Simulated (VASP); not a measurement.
# ZnCu: a series over U

What does DFT+U do to ZnCu? The start is a cell from a database of measured crystal structures.

Method: PBEsol, spin-polarised from a ferromagnetic start; plane waves and PAW (Zn, Cu), in the first sound run; inputs show where later runs differ, in VASP 6.6.1.

This is a report of a sequence of runs, with most program output left out.

### 1. Starting point

The structure is cubic, space group Pm-3m (No. 221). Conventional cell: a = 2.945 Å, b = 2.945 Å, c = 2.945 Å, α = 90.00°, β = 90.00°, γ = 90.00°. Zn has 8 Cu at 2.55 Å nearest. Nearest to Cu lie 8 Zn at 2.55 Å. Farther neighbours are not listed.

Structure file:

```xyz
8
Lattice="5.8900 0.0000 0.0000 0.0000 2.9450 0.0000 0.0000 0.0000 5.8900" Properties=species:S:1:pos:R:3 pbc="T T T"
Zn    1.4725    1.4725    1.4725
Zn    1.4725    1.4725    4.4175
Zn    4.4175    1.4725    1.4725
Zn    4.4175    1.4725    4.4175
Cu    0.0000    0.0000    0.0000
Cu    0.0000    0.0000    2.9450
Cu    2.9450    0.0000    0.0000
Cu    2.9450    0.0000    2.9450
```

### 2. Series over U, start order fm, U 0

U penalises partly filled orbitals; repeating the run over U shows how far moments and gap depend on it.

File INCAR:

```
SYSTEM = ZnCu
PREC = Accurate
ENCUT = 360
EDIFF = 1E-06
NELM = 150
ISMEAR = 1
SIGMA = 0.05
LREAL = .FALSE.
ALGO = Normal
GGA = PS
NBANDS = 60
ISPIN = 2
MAGMOM = 0 0 0 0 0.6 0.6 0.6 0.6
LASPH = .TRUE.
LMAXMIX = 4
LORBIT = 11
LWAVE = .FALSE.
LCHARG = .FALSE.
AMIX = 0.2
BMIX = 1E-04
AMIX_MAG = 0.8
BMIX_MAG = 1E-04
NEDOS = 1200
```

File POSCAR:

```
ZnCu
1.0
    5.8900000000      0.0000000000      0.0000000000
    0.0000000000      2.9450000000      0.0000000000
    0.0000000000      0.0000000000      5.8900000000
Zn Cu
4 4
Direct
    0.2500000000      0.5000000000      0.2500000000
    0.2500000000      0.5000000000      0.7500000000
    0.7500000000      0.5000000000      0.2500000000
    0.7500000000      0.5000000000      0.7500000000
    0.0000000000      0.0000000000      0.0000000000
    0.0000000000      0.0000000000      0.5000000000
    0.5000000000      0.0000000000      0.0000000000
    0.5000000000      0.0000000000      0.5000000000
```

File KPOINTS:

```
Automatic mesh
0
Gamma
3 6 3
0 0 0
```

Potentials, in the order of the species: Zn and Cu (PBE family, release 64).

Started as:

```console
$ mpirun -np 1 vasp_std
```

Run time: 1.8 min. Hardware: 1 MPI rank of AMD EPYC 7R43, shared host; peak memory 0.17 GiB.

The k-mesh is coarse for a metal. The PAW data sets were made with PBE, which is usual practice but a small mismatch for other functionals.

Numbers from this step:

```yaml
electronic_cycles: 14
electrons: 92
free_energy_toten: -24.01 eV
energy_at_zero_smearing: -24.01 eV
fermi_energy: 5.309 eV
moment_of_the_cell_from_the_last_line_of_the_log: 0 μB
labelled_metallic_from_the_levels_on_this_mesh: yes
```

The spin moment in the PAW sphere vanishes on all atoms.

Energy at zero smearing: -24.01309 eV.

### 3. Series over U, start order AFM, U 0

This step: PBEsol, spin-polarised from an antiferromagnetic start; plane waves and PAW (Zn, Cu) (VASP 6.6.1).

Edit INCAR of step 2 so:

```diff
@@ -12,3 +12,3 @@
 ISPIN = 2
-MAGMOM = 0 0 0 0 0.6 0.6 0.6 0.6
+MAGMOM = 0 0 0 0 0.6 -0.6 0.6 -0.6
 LASPH = .TRUE.
```

POSCAR is that of step 2.

KPOINTS is that of step 2.

Started as:

```console
$ mpirun -np 1 vasp_std
```

The job ended after 2.4 min (1 MPI rank; peak memory 0.19 GiB).

Numbers from this step:

| Item | Value |
| --- | --- |
| electronic cycles | 15 |

Energy at zero smearing: -24.01310 eV.

The run ends at a pressure of -3.47 GPa.

### 4. Series over U, start order fm, U 1

This step: PBEsol, DFT+U (Cu d 1 eV), spin-polarised from a ferromagnetic start; plane waves and PAW (Zn, Cu) (VASP 6.6.1).

Edit INCAR of step 3 so:

```diff
@@ -12,3 +12,9 @@
 ISPIN = 2
-MAGMOM = 0 0 0 0 0.6 -0.6 0.6 -0.6
+MAGMOM = 0 0 0 0 0.6 0.6 0.6 0.6
+LDAU = .TRUE.
+LDAUTYPE = 2
+LDAUL = -1 2
+LDAUU = 0 1
+LDAUJ = 0 0
+LDAUPRINT = 1
 LASPH = .TRUE.
```

POSCAR is that of step 3.

KPOINTS is that of step 3.

Started as:

```console
$ mpirun -np 1 vasp_std
```

Run time: 1.7 min. Hardware: 1 MPI rank; peak memory 0.17 GiB.

A U on the itinerant d states of such a compound is hard to justify; it moves the bands at the Fermi level.

Energy at zero smearing: -22.54985 eV.

### 5. Series over U, start order AFM, U 1

This step: PBEsol, DFT+U (Cu d 1 eV), spin-polarised from an antiferromagnetic start; plane waves and PAW (Zn, Cu) (VASP 6.6.1).

Edit INCAR of step 4 so:

```diff
@@ -12,3 +12,3 @@
 ISPIN = 2
-MAGMOM = 0 0 0 0 0.6 0.6 0.6 0.6
+MAGMOM = 0 0 0 0 0.6 -0.6 0.6 -0.6
 LDAU = .TRUE.
```

POSCAR is that of step 4.

KPOINTS is that of step 4.

Started as:

```console
$ mpirun -np 1 vasp_std
```

The job ended after 2.3 min (1 MPI rank; peak memory 0.19 GiB).

Energy at zero smearing: -22.54985 eV.

The run ends at a pressure of -3.73 GPa.

### 6. Series over U, start order fm, U 2

This step: PBEsol, DFT+U (Cu d 2 eV), spin-polarised from a ferromagnetic start; plane waves and PAW (Zn, Cu) (VASP 6.6.1).

Edit INCAR of step 5 so:

```diff
@@ -12,3 +12,3 @@
 ISPIN = 2
-MAGMOM = 0 0 0 0 0.6 -0.6 0.6 -0.6
+MAGMOM = 0 0 0 0 0.6 0.6 0.6 0.6
 LDAU = .TRUE.
@@ -16,3 +16,3 @@
 LDAUL = -1 2
-LDAUU = 0 1
+LDAUU = 0 2
 LDAUJ = 0 0
```

POSCAR is that of step 5.

KPOINTS is that of step 5.

Started as:

```console
$ mpirun -np 1 vasp_std
```

Wall time 1.9 min (1 MPI rank); peak memory 0.17 GiB.

Energy at zero smearing: -21.14239 eV.

The run ends at a pressure of -4.05 GPa.

### 7. Series over U, start order AFM, U 2

This step: PBEsol, DFT+U (Cu d 2 eV), spin-polarised from an antiferromagnetic start; plane waves and PAW (Zn, Cu) (VASP 6.6.1).

Edit INCAR of step 6 so:

```diff
@@ -12,3 +12,3 @@
 ISPIN = 2
-MAGMOM = 0 0 0 0 0.6 0.6 0.6 0.6
+MAGMOM = 0 0 0 0 0.6 -0.6 0.6 -0.6
 LDAU = .TRUE.
```

POSCAR is that of step 6.

KPOINTS is that of step 6.

Started as:

```console
$ mpirun -np 1 vasp_std
```

It took 2.4 min on 1 MPI rank; peak memory 0.18 GiB.

Energy at zero smearing: -21.14239 eV.

The run ends at a pressure of -4.18 GPa.

### 8. Series over U, start order fm, U 3

This step: PBEsol, DFT+U (Cu d 3 eV), spin-polarised from a ferromagnetic start; plane waves and PAW (Zn, Cu) (VASP 6.6.1).

Edit INCAR of step 7 so:

```diff
@@ -12,3 +12,3 @@
 ISPIN = 2
-MAGMOM = 0 0 0 0 0.6 -0.6 0.6 -0.6
+MAGMOM = 0 0 0 0 0.6 0.6 0.6 0.6
 LDAU = .TRUE.
@@ -16,3 +16,3 @@
 LDAUL = -1 2
-LDAUU = 0 2
+LDAUU = 0 3
 LDAUJ = 0 0
```

POSCAR is that of step 7.

KPOINTS is that of step 7.

Started as:

```console
$ mpirun -np 1 vasp_std
```

Elapsed: 1.7 min, on 1 MPI rank; peak memory 0.17 GiB.

Energy at zero smearing: -19.79225 eV.

The run ends at a pressure of -4.19 GPa.

### 9. Series over U, start order AFM, U 3

This step: PBEsol, DFT+U (Cu d 3 eV), spin-polarised from an antiferromagnetic start; plane waves and PAW (Zn, Cu) (VASP 6.6.1).

Edit INCAR of step 8 so:

```diff
@@ -12,3 +12,3 @@
 ISPIN = 2
-MAGMOM = 0 0 0 0 0.6 0.6 0.6 0.6
+MAGMOM = 0 0 0 0 0.6 -0.6 0.6 -0.6
 LDAU = .TRUE.
```

POSCAR is that of step 8.

KPOINTS is that of step 8.

Started as:

```console
$ mpirun -np 1 vasp_std
```

Elapsed: 2.3 min, on 1 MPI rank; peak memory 0.19 GiB.

Energy at zero smearing: -19.79225 eV.

The run ends at a pressure of -4.18 GPa.

### 10. Series over U, start order fm, U 6

This step: PBEsol, DFT+U (Cu d 6 eV), spin-polarised from a ferromagnetic start; plane waves and PAW (Zn, Cu) (VASP 6.6.1).

Edit INCAR of step 9 so:

```diff
@@ -12,8 +12,8 @@
 ISPIN = 2
-MAGMOM = 0 0 0 0 0.6 -0.6 0.6 -0.6
+MAGMOM = 0 0 0 0 0.6 0.6 0.6 0.6
 LDAU = .TRUE.
-LDAUTYPE = 2
+LDAUTYPE = 4
 LDAUL = -1 2
-LDAUU = 0 3
-LDAUJ = 0 0
+LDAUU = 0 6
+LDAUJ = 0 0.9
 LDAUPRINT = 1
```

POSCAR is that of step 9.

KPOINTS is that of step 9.

Started as:

```console
$ mpirun -np 1 vasp_std
```

It took 1.7 min on 1 MPI rank; peak memory 0.17 GiB.

Energy at zero smearing: -17.14417 eV.

The run ends at a pressure of -4.81 GPa.

### 11. Series over U, start order AFM, U 6

This step: PBEsol, DFT+U (Cu d 6 eV), spin-polarised from an antiferromagnetic start; plane waves and PAW (Zn, Cu) (VASP 6.6.1).

Edit INCAR of step 10 so:

```diff
@@ -12,3 +12,3 @@
 ISPIN = 2
-MAGMOM = 0 0 0 0 0.6 0.6 0.6 0.6
+MAGMOM = 0 0 0 0 0.6 -0.6 0.6 -0.6
 LDAU = .TRUE.
```

POSCAR is that of step 10.

KPOINTS is that of step 10.

Started as:

```console
$ mpirun -np 1 vasp_std
```

The job ended after 2.4 min (1 MPI rank; peak memory 0.18 GiB).

Energy at zero smearing: -17.14417 eV.

The run ends at a pressure of -4.92 GPa.

### 12. Summary

This step: DFT+U series, PBEsol; plane waves and PAW (VASP 6.6.1).

Derived from the runs above.

Energies at different U are not comparable. U series, by row:

```csv
U (eV),J (eV),LDAUTYPE,start,energy (eV/atom),mean moment (μB),gap on the mesh (eV),pressure (GPa)
0,0,-,fm,-3.002,0,0,-3.967
0,0,-,afm,-3.002,0,0,-3.469
1,0,2,fm,-2.819,0,0,-3.846
1,0,2,afm,-2.819,0,0,-3.732
2,0,2,fm,-2.643,0,0,-4.049
2,0,2,afm,-2.643,0,0,-4.176
3,0,2,fm,-2.474,0,0,-4.186
3,0,2,afm,-2.474,0,0,-4.179
6,0.9,4,fm,-2.143,0,0,-4.814
6,0.9,4,afm,-2.143,0,0,-4.916
```

### 13. Summary of results

| Quantity | Value |
| --- | --- |
| U = 0 eV, J = 0 eV, fm start | mean size of the moments 0.00 μB |
| U = 0 eV, J = 0 eV, afm start | mean size of the moments 0.00 μB |
| U = 1 eV, J = 0 eV, fm start | mean size of the moments 0.00 μB |
| U = 1 eV, J = 0 eV, afm start | mean size of the moments 0.00 μB |
| U = 2 eV, J = 0 eV, fm start | mean size of the moments 0.00 μB |
| U = 2 eV, J = 0 eV, afm start | mean size of the moments 0.00 μB |
| U = 3 eV, J = 0 eV, fm start | mean size of the moments 0.00 μB |
| U = 3 eV, J = 0 eV, afm start | mean size of the moments 0.00 μB |
| U = 6 eV, J = 0.9 eV, fm start | mean size of the moments 0.00 μB |
| U = 6 eV, J = 0.9 eV, afm start | mean size of the moments 0.00 μB |

What this shows: For the ferromagnetic start without J, from U = 0 to 3 eV the mean moment goes from 0.00 to 0.00 μB, the cell stays metallic, and the pressure goes from -4.0 to -4.2 GPa, though two runs that ended in one state differ by 0.5 GPa, so the pressures are that unsure. A jump between neighbouring rows can also mean that the runs ended in different spin or orbital states. U acts inside the PAW spheres, so the same number means something else in a code with other projectors.

[Lines on the potential files, build, host, timing and source positions are cut from VASP's logs without a mark.]

[Logs are printed without paths, hosts, clocks, repeated set-up lines and the standing remarks that a program may print on its own settings, such as how far it seeks lower states.]

[Hosts, paths, dates, database ids (printed as entryN), source tags and the programs' standing remarks are cut or masked in the printed files.]

[In band tables of VASP the shares of atoms and orbitals are scaled to a sum of 1 inside the atoms' spheres.]

[Runs that stopped without an error message from VASP are left out.]
